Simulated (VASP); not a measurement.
# PbCClO2 (C2/m) in VASP: single point with r2SCAN

Aim: the single point of PbCClO2 with r2SCAN.

Everything below comes from runs of VASP 6.6.1. Logs are shortened: lines on timing, memory, paths and dates and some standing lists are left out, and cuts for length are marked.

## Step 1: The cell of the first run

The structure is monoclinic, space group C2/m (No. 12). The conventional cell has a = 6.001 Å, b = 5.931 Å, c = 9.517 Å, α = 90.00°, β = 95.23°, γ = 90.00°. C (site symmetry 2) has 2 O at 1.28 Å and 1 C at 1.58 Å within 1.7 Å. Cl (site symmetry m) has 5 Pb at 3.07 to 3.24 Å and 4 O at 3.26 to 3.38 Å and 4 Cl at 3.70 to 3.81 Å and 2 C at 3.84 Å within 4.0 Å. Within 1.7 Å of O (site symmetry 1) lie 1 C at 1.28 Å. Within 3.4 Å of Pb (site symmetry m) lie 4 O at 2.53 to 2.74 Å and 5 Cl at 3.07 to 3.24 Å and 2 C at 3.32 Å.

## Step 2: Single point, r2SCAN

Contents of POSCAR:

```
PbCClO2
1.0
    3.0006397900      2.9654367800      0.0000000000
    3.0006397900     -2.9654367800      0.0000000000
    0.8678122400      0.0000000000     -9.4769832100
C Cl O Pb
2 2 4 2
Direct
    0.6330000000      0.3670000000      0.5000000000
    0.3670000000      0.6330000000      0.5000000000
    0.2730000000      0.2730000000      0.8811000000
    0.7270000000      0.7270000000      0.1189000000
    0.7880000000      0.3280000000      0.6109000000
    0.6720000000      0.2120000000      0.3891000000
    0.2120000000      0.6720000000      0.3891000000
    0.3280000000      0.7880000000      0.6109000000
    0.7732000000      0.7732000000      0.7770000000
    0.2268000000      0.2268000000      0.2230000000
```

Contents of INCAR.step1:

```
  PREC = Accurate
  ENCUT = 520
  ISMEAR = 1
  SIGMA = 0.0722
  LREAL = F
  LASPH = T
  NELM = 100
  NBANDS = 48
  GGA = PE
  ALGO = Normal
  EDIFF = 1E-4
  LWAVE = T
  LCHARG = F
```

Contents of INCAR.step2:

```
  PREC = Accurate
  ENCUT = 520
  EDIFF = 1E-7
  ISMEAR = 1
  SIGMA = 0.0722
  LREAL = F
  LASPH = T
  NELM = 100
  ALGO = Normal
  ISIF = 2
  LWAVE = F
  LCHARG = T
  METAGGA = R2SCAN
  LMIXTAU = T
  LELF = T
  LVHAR = T
  NBANDS = 48
  ISTART = 1
```

Contents of KPOINTS:

```
Automatic mesh
0
Gamma
  6 6 3
```

Potentials or basis: VASP PAW PBE potentials, release 64 (C, Cl, O, Pb_d).

Run with:

```
> cat potpaw_PBE.64/C/POTCAR potpaw_PBE.64/Cl/POTCAR potpaw_PBE.64/O/POTCAR potpaw_PBE.64/Pb_d/POTCAR > POTCAR
> cp INCAR.step1 INCAR
> mpirun -np 1 vasp_std > vasp.out
> cp INCAR.step2 INCAR
> mpirun -np 1 vasp_std > vasp.out
```

OUTCAR:

```text
PREC = Accurate
   ENCUT = 520
   EDIFF = 1E-7
   ISMEAR = 1
   LREAL = F
   LASPH = T
   NELM = 100
   ISIF = 2
   METAGGA = R2SCAN
   ISTART = 1

 ion  position               nearest neighbor table
   1  0.633  0.367  0.500-   5 1.28   6 1.28   2 1.58
   2  0.367  0.633  0.500-   7 1.28   8 1.28   1 1.58
   3  0.273  0.273  0.881-   9 3.07   9 3.13   9 3.13  10 3.24   9 3.24
   4  0.727  0.727  0.119-  10 3.07  10 3.13  10 3.13   9 3.24  10 3.24
   5  0.788  0.328  0.611-   1 1.28   9 2.53   9 2.74
   6  0.672  0.212  0.389-   1 1.28  10 2.53  10 2.74
   7  0.212  0.672  0.389-   2 1.28  10 2.53  10 2.74
   8  0.328  0.788  0.611-   2 1.28   9 2.53   9 2.74
   9  0.773  0.773  0.777-   5 2.53   8 2.53   8 2.74   5 2.74   3 3.07   3 3.13   3 3.13   4 3.24
                             3 3.24
  10  0.227  0.227  0.223-   6 2.53   7 2.53   7 2.74   6 2.74   4 3.07   4 3.13   4 3.13   3 3.24
                             4 3.24

  LATTYP: Found a base centered monoclinic cell.
 ALAT       =     6.0012795800
 B/A-ratio  =     0.9882681653
 C/A-ratio  =     1.5857673594
 COS(beta)  =    -0.0911889967

  Lattice vectors:

 A1 = (  -3.0006397900,  -2.9654367800,   0.0000000000)
 A2 = (  -3.0006397900,   2.9654367800,   0.0000000000)
 A3 = (   0.8678122400,   0.0000000000,  -9.4769832100)

Analysis of symmetry for initial positions (statically):
=====================================================================
 Subroutine PRICEL returns:
 Original cell was already a primitive cell.

 Routine SETGRP: Setting up the symmetry group for a
 base centered monoclinic supercell.

 Subroutine GETGRP returns: Found  4 space group operations
 (whereof  4 operations were pure point group operations)
 out of a pool of  4 trial point group operations.

The static configuration has the point symmetry C_2h.

Analysis of symmetry for dynamics (positions and initial velocities):
=====================================================================
 Subroutine PRICEL returns:
 Original cell was already a primitive cell.

 Routine SETGRP: Setting up the symmetry group for a
 base centered monoclinic supercell.

 Subroutine GETGRP returns: Found  4 space group operations
 (whereof  4 operations were pure point group operations)
 out of a pool of  4 trial point group operations.

The dynamic configuration has the point symmetry C_2h.

 Subroutine INISYM returns: Found  4 space group operations
 (whereof  4 operations are pure point group operations),
 and found     1 'primitive' translations

[... 113 lines left out ...]
   NSW    =      0    number of steps for IOM
   IBRION =     -1    ionic relax: 0-MD 1-quasi-New 2-CG
   NFREE  =      0    steps in history (QN), initial steepest desc. (CG)
   ISIF   =      2    stress and relaxation
   ISYM   =      2    0-nonsym 1-usesym 2-fastsym
   POTIM  = 0.5000    time-step for ionic-motion
   TEBEG  =    0.0;   TEEND  =   0.0 temperature during run
   PSTRESS=    0.0 pullay stress
   NELECT =      74.0000    total number of electrons
   NUPDOWN=      -1.0000    fix difference up-down
   EMIN   =  10.00;   EMAX   =-10.00  energy-range for DOS
   EFERMI =   0.00;   METHOD = LEGACY
   ISMEAR =     1;   SIGMA  =   0.07  broadening in eV -4-tet -1-fermi 0-gaus
   EFERMI_NEDOS =   21; number of points for ismear=-14 and -15
   IALGO  =     38    algorithm
   IMIX   =      4    mixing-type and parameters
     AMIX     =   0.40;   BMIX     =  1.00
     AMIX_MAG =   1.60;   BMIX_MAG =  1.00
  volume/ion in A,a.u.               =      16.87       113.81
  Fermi-wavevector in a.u.,A,eV,Ry     =   1.243993  2.350805 21.055261  1.547518
  Thomas-Fermi vector in A             =   2.378279
   LORBIT       =      0    0 simple, 1 ext, 2 COOP (PROOUT), +10 PAW based schemes
   METAGGA = R2SCAN    functional components
   LHFCALC =     F    Hartree Fock is set to
   AEXX    =    0.0000 exact exchange contribution
   IVDW    =     0    specifies the selected vdW correction
   LEPSILON=     F    determine dielectric tensor
   LRPA    =     F    only Hartree local field effects (RPA)
 non-spin polarized calculation
 Methfessel and Paxton  Order N= 1 SIGMA  =   0.07
  energy-cutoff  :      520.00
  volume of cell :      168.66
 maximum number of plane-waves:      4565
   NGX = 15   NGY = 15   NGZ = 35

 number of electron      74.0000002 magnetization

 Free energy of the ion-electron system (eV)
  ---------------------------------------------------
  ext. energy  EPLUGINS =         0.00000000
  ---------------------------------------------------
  free energy    TOTEN  =      -181.46375826 eV

  energy without entropy =     -181.46506921  energy(sigma->0) =     -181.46419524

 E-fermi :   2.0763     XC(G=0): -10.0727

 val. band max:        2.0426045716   @ k =   0.5000   0.0000   0.0000
 cond. band min:       5.2089585614   @ k =   0.0000   0.0000   0.3333
 fundamental gap:      3.1663539898
 Fermi energy:         2.0762696178

 k-point     1 :       0.0000    0.0000    0.0000
  band No.  band energies     occupation
      1     -20.7316      2.00000
      2     -19.5769      2.00000
      3     -18.3541      2.00000
      4     -17.6861      2.00000
      5     -13.8377      2.00000
      6     -13.8355      2.00000
[... 1213 lines left out ...]
     47      12.3118      0.00000
     48      13.1850      0.00000

 [... further k-points ...]
[... 5 lines left out ...]
  --------------------------------------------------------------------------------------
  -------------------------------------------------------------------------------------
  Total       -2.0551173     -2.6862728     -5.4538834      0.0000000      0.0000000      1.8572953
  in kB      -19.5229103    -25.5186712    -51.8100238      0.0000000      0.0000000     17.6436690
  external PRESSURE =     -32.2838684 kB  Pullay stress =       0.0000000 kB

 VOLUME and BASIS-vectors are now :
 -----------------------------------------------------------------------------
  energy-cutoff  :      520.00
  volume of cell :      168.66
      direct lattice vectors                 reciprocal lattice vectors
     3.000639790  2.965436780  0.000000000     0.166631130  0.168609226  0.015258499
     3.000639790 -2.965436780  0.000000000     0.166631130 -0.168609226  0.015258499
     0.867812240  0.000000000 -9.476983210     0.000000000  0.000000000 -0.105518811

 POSITION                                       TOTAL-FORCE (eV/Angst)
 -----------------------------------------------------------------------------------
      3.43455      0.78881     -4.73849        -0.000000      0.099119      0.000000
      3.43455     -0.78881     -4.73849        -0.000000     -0.099119     -0.000000
      2.40298      0.00000     -8.35017         0.001438      0.000000     -0.078505
      4.46611      0.00000     -1.12681        -0.001438      0.000000      0.078505
      3.87886      1.36410     -5.78949        -0.424671     -0.354908      1.031383
      2.99023      1.36410     -3.68749         0.424671     -0.354908     -1.031383
      2.99023     -1.36410     -3.68749         0.424671      0.354908     -1.031383
      3.87886     -1.36410     -5.78949        -0.424671      0.354908      1.031383
      5.31448      0.00000     -7.36362        -0.037018      0.000000      0.083051
      1.55461      0.00000     -2.11337         0.037018      0.000000     -0.083051
 -----------------------------------------------------------------------------------
    total drift:                               -0.000000      0.000000     -0.000000

  FREE ENERGIE OF THE ION-ELECTRON SYSTEM (eV)
  ---------------------------------------------------
  free  energy   TOTEN  =      -181.4637582573 eV

  energy  without entropy=     -181.4650692087  energy(sigma->0) =     -181.46419524
```

OUTCAR.step1:

```text
PREC = Accurate
   ENCUT = 520
   ISMEAR = 1
   LREAL = F
[... 1481 lines left out ...]
      2.99023     -1.36410     -3.68749         0.291358      0.131911     -0.698634
      3.87886     -1.36410     -5.78949        -0.291358      0.131911      0.698634
      5.31448      0.00000     -7.36362        -0.019813      0.000000     -0.048069
      1.55461      0.00000     -2.11337         0.019813      0.000000      0.048069
 -----------------------------------------------------------------------------------
    total drift:                               -0.000000      0.000000     -0.000000

  FREE ENERGIE OF THE ION-ELECTRON SYSTEM (eV)
  ---------------------------------------------------
  free  energy   TOTEN  =       -60.9460719914 eV

  energy  without entropy=      -60.9474668672  energy(sigma->0) =      -60.94653695
```

It took 29 min on 1 thread of Intel Xeon 8259CL, shared host; peak memory 0.45 GiB.

What came out:

```
Free energy            : -181.4638 eV
Pressure               : -3.2 GPa
Largest force          : 1.170 eV/Å
Band gap on the k mesh : 3.17 eV (least direct gap 3.39 eV)
```

Forces on the atoms (eV/Å):
```
C    0.000  0.099  0.000
C    0.000 -0.099  0.000
Cl   0.001  0.000 -0.079
Cl  -0.001  0.000  0.079
O   -0.425 -0.355  1.031
O    0.425 -0.355 -1.031
O    0.425  0.355 -1.031
O   -0.425  0.355  1.031
Pb  -0.037  0.000  0.083
Pb   0.037  0.000 -0.083
```

Caveat: the cell stands under tension; the PAW data sets were made with another functional, which shifts forces and pressure a little; spin-orbit coupling is left out, which moves the levels of the heavy elements. r2SCAN opens gaps a little over a GGA but as a rule still falls short of measured ones.
